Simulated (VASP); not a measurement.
# LiCd3 (I4mm) in VASP: notebook

LiCd3 is run at these levels: PBEsol; tasks: single point.

Program: VASP 6.6.1. These are calculated values, not measurements. Logs are shortened: lines on timing, memory, paths and dates and some standing lists are left out, and cuts for length are marked.

### Step 1. The cell of the first run

The structure is tetragonal, space group I4mm (No. 107). The conventional cell has a = 4.804 Å, b = 4.804 Å, c = 6.793 Å, α = 90.00°, β = 90.00°, γ = 90.00°. Li (site symmetry 4mm) has 14 Cd at 2.93 to 3.42 Å within 3.9 Å. Within 3.9 Å of Cd (site symmetry 2mm) lie 4 Li at 2.93 to 2.96 Å and 10 Cd at 2.94 to 3.40 Å. Cd (site symmetry 4mm) has 8 Cd at 2.94 Å and 6 Li at 3.37 to 3.42 Å within 3.9 Å.

### Step 2. Single point, PBEsol

The input, INCAR:

```
SYSTEM = LiCd3
PREC = Accurate
ENCUT = 520
EDIFF = 1E-7
ISMEAR = -1
SIGMA = 0.15
LREAL = .FALSE.
LASPH = .TRUE.
NELM = 80
ALGO = Normal
ISIF = 2
LWAVE = .FALSE.
LCHARG = .TRUE.
GGA = PS
LELF = .TRUE.
LVHAR = .TRUE.
NBANDS = 28
```

The input, KPOINTS:

```
regular mesh
0
G
  6 6 6
  0 0 0
```

The input, POSCAR:

```
LiCd3
1.0
    0.0000000000      3.3967100000      3.3967100000
    3.3967100000      0.0000000000      3.3967100000
    3.3967100000      3.3967100000      0.0000000000
Li Cd
1 3
Direct
    0.0036800316     -0.0036800316     -0.0036800316
    0.2500000000      0.2500000000      0.2500000000
    0.7500000000      0.7500000000      0.7500000000
    0.5000000000      0.5000000000      0.5000000000
```

Potentials or basis: VASP PAW PBE potentials, release 64 (Li_sv, Cd).

Launch:

```sh
$ cat potpaw_PBE.64/Li_sv/POTCAR potpaw_PBE.64/Cd/POTCAR > POTCAR
$ mpirun -np 1 vasp_std > vasp.out
```

OUTCAR:

```text
SYSTEM = LiCd3
   PREC = Accurate
   ENCUT = 520
   EDIFF = 1E-7
   ISMEAR = -1
   LREAL = .FALSE.
   LASPH = .TRUE.
   NELM = 80
   ISIF = 2
   GGA = PS

 ion  position               nearest neighbor table
   1  0.004  0.996  0.996-   3 2.93   3 2.93   2 2.93   2 2.93   3 2.96   3 2.96   2 2.96   2 2.96

   2  0.250  0.250  0.250-   1 2.93   1 2.93   4 2.94   4 2.94   4 2.94   4 2.94   1 2.96   1 2.96
                             3 3.40   3 3.40   3 3.40   3 3.40   3 3.40   3 3.40
   3  0.750  0.750  0.750-   1 2.93   1 2.93   4 2.94   4 2.94   4 2.94   4 2.94   1 2.96   1 2.96
                             2 3.40   2 3.40   2 3.40   2 3.40   2 3.40   2 3.40
   4  0.500  0.500  0.500-   2 2.94   2 2.94   2 2.94   2 2.94   3 2.94   3 2.94   3 2.94   3 2.94

  LATTYP: Found a face centered cubic cell.
 ALAT       =     6.7934200000

  Lattice vectors:

 A1 = (   0.0000000000,   3.3967100000,   3.3967100000)
 A2 = (   3.3967100000,   0.0000000000,   3.3967100000)
 A3 = (   3.3967100000,   3.3967100000,   0.0000000000)

Analysis of symmetry for initial positions (statically):
=====================================================================
 Subroutine PRICEL returns:
 Original cell was already a primitive cell.

 Routine SETGRP: Setting up the symmetry group for a
 face centered cubic supercell.

 Subroutine GETGRP returns: Found  8 space group operations
 (whereof  8 operations were pure point group operations)
 out of a pool of 48 trial point group operations.

The static configuration has the point symmetry C_4v.

Analysis of symmetry for dynamics (positions and initial velocities):
=====================================================================
 Subroutine PRICEL returns:
 Original cell was already a primitive cell.

 Routine SETGRP: Setting up the symmetry group for a
 face centered cubic supercell.

 Subroutine GETGRP returns: Found  8 space group operations
 (whereof  8 operations were pure point group operations)
 out of a pool of 48 trial point group operations.

The dynamic configuration has the point symmetry C_4v.

 Subroutine INISYM returns: Found  8 space group operations
 (whereof  8 operations are pure point group operations),
 and found     1 'primitive' translations

----------------------------------------------------------------------------------------

                                     Primitive cell

  volume of cell :      78.3800

  direct lattice vectors                    reciprocal lattice vectors
     0.000000000  3.396710000  3.396710000    -0.147201262  0.147201262  0.147201262
     3.396710000  0.000000000  3.396710000     0.147201262 -0.147201262  0.147201262
     3.396710000  3.396710000  0.000000000     0.147201262  0.147201262 -0.147201262

  length of vectors
     4.803673349  4.803673349  4.803673349     0.254960065  0.254960065  0.254960065

  position of ions in fractional coordinates (direct lattice)
     0.003680032  0.996319968  0.996319968
     0.250000000  0.250000000  0.250000000
     0.750000000  0.750000000  0.750000000
     0.500000000  0.500000000  0.500000000

  ion indices of the primitive-cell ions
   primitive index   ion index
                 1           1
                 2           2
                 3           3
                 4           4

----------------------------------------------------------------------------------------

 KPOINTS: regular mesh

Automatic generation of k-mesh.
 Grid dimensions read from file:
 generate k-points for:    6    6    6

 Generating k-lattice:

  Cartesian coordinates                     Fractional coordinates (reciprocal lattice)
    -0.024533544  0.024533544  0.024533544     0.166666667  0.000000000  0.000000000
     0.024533544 -0.024533544  0.024533544     0.000000000  0.166666667  0.000000000
     0.024533544  0.024533544 -0.024533544     0.000000000  0.000000000  0.166666667

  Length of vectors
     0.042493344  0.042493344  0.042493344

  Shift w.r.t. Gamma in fractional coordinates (k-lattice)
     0.000000000  0.000000000  0.000000000

 Subroutine IBZKPT returns following result:
 ===========================================

 Found     30 irreducible k-points:

 Following reciprocal coordinates:
            Coordinates               Weight
  0.000000  0.000000  0.000000      1.000000
  0.166667  0.000000  0.000000      8.000000
  0.333333  0.000000  0.000000      8.000000
  0.500000  0.000000  0.000000      4.000000
  0.166667  0.166667  0.000000      4.000000
  0.000000  0.166667  0.166667      2.000000
[... 16 lines left out ...]
  0.500000  0.333333  0.166667      8.000000
  0.166667  0.500000  0.333333      8.000000
 [... further k-points ...]
   k-points           NKPTS =     30   k-points in BZ     NKDIM =     30   number of bands    NBANDS=     28
   number of dos      NEDOS =    301   number of ions     NIONS =      4
   total plane-waves  NPLWV =  46656
   dimension x,y,z NGX =    36 NGY =   36 NGZ =   36
   dimension x,y,z NGXF=    72 NGYF=   72 NGZF=   72
   ions per type =               1   3
   NGX,Y,Z   is equivalent  to a cutoff of  12.46, 12.46, 12.46 a.u.
   NGXF,Y,Z  is equivalent  to a cutoff of  24.92, 24.92, 24.92 a.u.
 SYSTEM =  LiCd3
   PREC   = accura    normal or accurate (medium, high low for compatibility)
   ISTART =      0    job   : 0-new  1-cont  2-samecut
   ICHARG =      2    charge: 1-file 2-atom 10-const
   ISPIN  =      1    spin polarized calculation?
   LNONCOLLINEAR =      F non collinear calculations
   LSORBIT =      F    spin-orbit coupling
   LASPH  =      T    aspherical Exc in radial PAW
   ENCUT  =  520.0 eV  38.22 Ry    6.18 a.u.   8.93  8.93  8.93*2*pi/ulx,y,z
   NELM   =     80;   NELMIN=  2; NELMDL= -5     # of ELM steps
   EDIFF  = 0.1E-06   stopping-criterion for ELM
   LREAL  =      F    real-space projection
   EDIFFG = 0.1E-05   stopping-criterion for IOM
   NSW    =      0    number of steps for IOM
   IBRION =     -1    ionic relax: 0-MD 1-quasi-New 2-CG
   NFREE  =      0    steps in history (QN), initial steepest desc. (CG)
   ISIF   =      2    stress and relaxation
   ISYM   =      2    0-nonsym 1-usesym 2-fastsym
   POTIM  = 0.5000    time-step for ionic-motion
   TEBEG  =    0.0;   TEEND  =   0.0 temperature during run
   PSTRESS=    0.0 pullay stress
   NELECT =      39.0000    total number of electrons
   NUPDOWN=      -1.0000    fix difference up-down
   EMIN   =  10.00;   EMAX   =-10.00  energy-range for DOS
   EFERMI =   0.00;   METHOD = LEGACY
   ISMEAR =    -1;   SIGMA  =   0.15  broadening in eV -4-tet -1-fermi 0-gaus
   EFERMI_NEDOS =   21; number of points for ismear=-14 and -15
   IALGO  =     38    algorithm
   IMIX   =      4    mixing-type and parameters
     AMIX     =   0.40;   BMIX     =  1.00
     AMIX_MAG =   1.60;   BMIX_MAG =  1.00
  volume/ion in A,a.u.               =      19.60       132.23
  Fermi-wavevector in a.u.,A,eV,Ry     =   1.297263  2.451471 22.897112  1.682890
  Thomas-Fermi vector in A             =   2.428666
   LORBIT       =      0    0 simple, 1 ext, 2 COOP (PROOUT), +10 PAW based schemes
   GGA     = PS    functional components
   LHFCALC =     F    Hartree Fock is set to
   AEXX    =    0.0000 exact exchange contribution
   IVDW    =     0    specifies the selected vdW correction
   LEPSILON=     F    determine dielectric tensor
   LRPA    =     F    only Hartree local field effects (RPA)
 non-spin polarized calculation
  energy-cutoff  :      520.00
  volume of cell :       78.38
 maximum number of plane-waves:      2126
   NGX = 17   NGY = 17   NGZ = 17

 number of electron      38.9999981 magnetization

 Free energy of the ion-electron system (eV)
  ---------------------------------------------------
  ext. energy  EPLUGINS =         0.00000000
  ---------------------------------------------------
  free energy    TOTEN  =        -6.35251313 eV

  energy without entropy =       -6.27420933  energy(sigma->0) =       -6.31336123

 E-fermi :   2.5924     XC(G=0): -10.6521

 val. band max:        2.4867530957   @ k =   0.5000   0.1667   0.0000
 cond. band min:       3.0469568881   @ k =   0.1667   0.1667   0.0000
 fundamental gap:      0.5602037924
 Fermi energy:         2.5923796077

 k-point     1 :       0.0000    0.0000    0.0000
  band No.  band energies     occupation
      1     -43.4701      2.00000
      2      -6.9412      2.00000
      3      -6.9412      2.00000
      4      -6.6405      2.00000
      5      -6.6405      2.00000
      6      -6.6405      2.00000
[... 20 lines left out ...]
     27       6.9062      0.00000
     28       6.9080      0.00000

 k-point     2 :       0.1667    0.0000    0.0000
  band No.  band energies     occupation
      1     -43.4702      2.00000
      2      -6.8830      2.00000
      3      -6.8830      2.00000
      4      -6.7638      2.00000
      5      -6.7161      2.00000
      6      -6.7161      2.00000
[... 20 lines left out ...]
     27       7.6077      0.00000
     28       9.1859      0.00000

 k-point     3 :       0.3333    0.0000    0.0000
  band No.  band energies     occupation
      1     -43.4702      2.00000
      2      -6.7955      2.00000
      3      -6.7955      2.00000
      4      -6.7845      2.00000
      5      -6.7239      2.00000
      6      -6.7239      2.00000
[... 20 lines left out ...]
     27       9.2191      0.00000
     28      12.8716      0.00000

 k-point     4 :       0.5000    0.0000    0.0000
  band No.  band energies     occupation
      1     -43.4702      2.00000
      2      -6.8222      2.00000
      3      -6.8222      2.00000
      4      -6.7469      2.00000
      5      -6.6015      2.00000
      6      -6.6015      2.00000
[... 578 lines left out ...]
     27      12.2718      0.00000
     28      12.7950      0.00000

 k-point    23 :       0.5000    0.3333    0.1667
  band No.  band energies     occupation
      1     -43.4702      2.00000
      2      -6.8664      2.00000
      3      -6.8111      2.00000
      4      -6.7734      2.00000
      5      -6.7558      2.00000
      6      -6.6318      2.00000
[... 20 lines left out ...]
     27      10.8556      0.00000
     28      12.5290      0.00000

 k-point    24 :       0.1667    0.5000    0.3333
  band No.  band energies     occupation
      1     -43.4702      2.00000
      2      -6.8665      2.00000
      3      -6.8111      2.00000
      4      -6.7733      2.00000
      5      -6.7558      2.00000
      6      -6.6318      2.00000
[... 20 lines left out ...]
     27      10.8549      0.00000
     28      12.5321      0.00000

 [... further k-points ...]

------------------------ aborting loop because EDIFF is reached ----------------------------------------

  FORCE on cell =-STRESS in cart. coord.  units (eV):
  Direction    XX          YY          ZZ          XY          YZ          ZX
  --------------------------------------------------------------------------------------
  -------------------------------------------------------------------------------------
  Total       -0.5812327     -0.5809864     -0.5809864      0.0000000      0.0000000      0.0000000
  in kB      -11.8810601    -11.8760268    -11.8760268      0.0000000      0.0000000      0.0000000
  external PRESSURE =     -11.8777046 kB  Pullay stress =       0.0000000 kB

 VOLUME and BASIS-vectors are now :
 -----------------------------------------------------------------------------
  energy-cutoff  :      520.00
  volume of cell :       78.38
      direct lattice vectors                 reciprocal lattice vectors
     0.000000000  3.396710000  3.396710000    -0.147201262  0.147201262  0.147201262
     3.396710000  0.000000000  3.396710000     0.147201262 -0.147201262  0.147201262
     3.396710000  3.396710000  0.000000000     0.147201262  0.147201262 -0.147201262

 POSITION                                       TOTAL-FORCE (eV/Angst)
 -----------------------------------------------------------------------------------
      6.76842      3.39671      3.39671         0.039633      0.000000      0.000000
      1.69836      1.69836      1.69836        -0.019149      0.000000      0.000000
      5.09506      5.09506      5.09506        -0.019149      0.000000      0.000000
      3.39671      3.39671      3.39671        -0.001335      0.000000      0.000000
 -----------------------------------------------------------------------------------
    total drift:                                0.000129     -0.000002     -0.000003

  FREE ENERGIE OF THE ION-ELECTRON SYSTEM (eV)
  ---------------------------------------------------
  free  energy   TOTEN  =        -6.3525131270 eV

  energy  without entropy=       -6.2742093288  energy(sigma->0) =       -6.31336123
```

It took 88 s on 1 thread of Intel Xeon 8259CL, shared host; peak memory 0.23 GiB.

What came out:

| Item | Value |
| --- | --- |
| Free energy | -6.3525 eV |
| Largest force | 0.040 eV/Å |
| Band gap on the k mesh | zero (an odd number of electrons rules out a gap without spin polarisation) |

Forces in eV/Å, atoms in the order of the input:
```
Li   0.040  0.000  0.000
Cd  -0.019  0.000  0.000
Cd  -0.019  0.000  0.000
Cd  -0.001  0.000  0.000
```

Caveat: the cutoff is under 1.25 times the usual one of these potentials, so pressure, stress and relaxed cells hold a basis-set (Pulay) error; the PAW data sets were made with another functional, which shifts forces and pressure a little.

### Step 3. Single point, PBEsol

The input, INCAR:

```
SYSTEM = LiCd3
PREC     = Accurate       ! precision mode
ENCUT    = 520            ! plane-wave cutoff, eV
EDIFF    = 1E-6           ! SCF threshold, eV
ISMEAR   = -1             ! smearing method
SIGMA    = 0.15           ! smearing width, eV
LREAL    = .False.        ! projectors in reciprocal space
LASPH    = .True.         ! aspherical terms in the spheres
NELM     = 100            ! most SCF steps
ALGO     = Normal         ! electronic algorithm
ISIF     = 2              ! what is computed and relaxed
LWAVE    = .False.        ! write WAVECAR
LCHARG   = .False.        ! write CHGCAR
GGA      = PS             ! functional
NBANDS   = 28             ! bands
```

The input, KPOINTS:

```
Automatic mesh
0
Gamma
  6 6 6
  0 0 0
```

Changes to POSCAR since step 2:

```diff
@@ -8,3 +8,3 @@
 Direct
-    0.0036800316     -0.0036800316     -0.0036800316
+   -0.0036800316      0.0036800316      0.0036800316
     0.2500000000      0.2500000000      0.2500000000
```

Potentials or basis: VASP PAW PBE potentials, release 64 (Li_sv, Cd).

Launch:

```sh
$ cat potpaw_PBE.64/Li_sv/POTCAR potpaw_PBE.64/Cd/POTCAR > POTCAR
$ mpirun -np 1 vasp_std > vasp.out
```

It took 72 s on 1 thread of Intel Xeon 8259CL, shared host; peak memory 0.23 GiB.

It converged, with:

| Property | Result |
| --- | --- |
| Free energy | -6.3525 eV |
| Largest force | 0.040 eV/Å |
| Band gap on the k mesh | zero (an odd number of electrons rules out a gap without spin polarisation) |

Forces in eV/Å, atoms in the order of the input:
```
Li  -0.040  0.000  0.000
Cd   0.019  0.000  0.000
Cd   0.019  0.000  0.000
Cd   0.001  0.000  0.000
```

Levels at points of the mesh, in eV from the Fermi level:
```tsv
k point	band 16	band 17	band 18	band 19	band 20	band 21	band 22	band 23	band 24	band 25
(0.00, 0.00, 0.00)	-8.32	-8.32	2.06	2.38	2.38	2.38	3.17	3.17	3.17	4.01
(0.50, 0.00, 0.00)	-8.23	-5.75	-5.14	1.25	1.25	1.72	2.11	2.11	3.53	8.19
(0.50, 0.50, 0.00)	-8.17	-4.82	-4.37	-1.69	-1.69	-0.68	2.05	8.55	8.55	8.71
(0.00, 0.50, 0.50)	-8.17	-4.82	-4.37	-1.69	-1.69	-0.68	2.05	8.54	8.54	8.72
```

Caveat: the cutoff is under 1.25 times the usual one of these potentials, so pressure, stress and relaxed cells hold a basis-set (Pulay) error; the PAW data sets were made with another functional, which shifts forces and pressure a little.

### Step 4. Single point, PBEsol

The input, INCAR:

```
SYSTEM = LiCd3
PREC = Accurate
ENCUT = 520
EDIFF = 1E-6
ISMEAR = -1
SIGMA = 0.15
LREAL = .FALSE.
LASPH = .TRUE.
NELM = 100
ALGO = Normal
ISIF = 2
LWAVE = .FALSE.
LCHARG = .FALSE.
GGA = PS
NBANDS = 28
```

The input, KPOINTS:

```
regular mesh
0
G
  6 6 6
  0 0 0
```

Changes to POSCAR since step 3:

```diff
@@ -8,3 +8,3 @@
 Direct
-   -0.0036800316      0.0036800316      0.0036800316
+   -0.0073600631      0.0073600631      0.0073600631
     0.2500000000      0.2500000000      0.2500000000
```

Launch:

```sh
$ cat potpaw_PBE.64/Li_sv/POTCAR potpaw_PBE.64/Cd/POTCAR > POTCAR
$ mpirun -np 1 vasp_std > vasp.out
```

Run time: 62 s. Hardware: 1 thread of Intel Xeon 8259CL, shared host; peak memory 0.23 GiB.

It converged, with:

```yaml
Free_energy: -6.3510 eV
Largest_force: 0.079 eV/Å
Band_gap_on_the_k_mesh: zero (an odd number of electrons rules out a gap without spin polarisation)
```

Forces on the atoms (eV/Å):
```
Li  -0.079  0.000  0.000
Cd   0.038  0.000  0.000
Cd   0.038  0.000  0.000
Cd   0.003  0.000  0.000
```

Levels at points of the mesh, in eV from the Fermi level:
| k point | band 18 | band 19 | band 20 | band 21 | band 22 | band 23 |
| --- | --- | --- | --- | --- | --- | --- |
| (0.00, 0.00, 0.00) | 2.06 | 2.38 | 2.38 | 2.38 | 3.17 | 3.17 |
| (0.50, 0.00, 0.00) | -5.15 | 1.25 | 1.25 | 1.72 | 2.11 | 2.11 |
| (0.50, 0.50, 0.00) | -4.37 | -1.69 | -1.69 | -0.68 | 2.05 | 8.54 |
| (0.00, 0.50, 0.50) | -4.37 | -1.69 | -1.69 | -0.68 | 2.05 | 8.52 |

Caveat: the cutoff is under 1.25 times the usual one of these potentials, so pressure, stress and relaxed cells hold a basis-set (Pulay) error; the PAW data sets were made with another functional, which shifts forces and pressure a little.
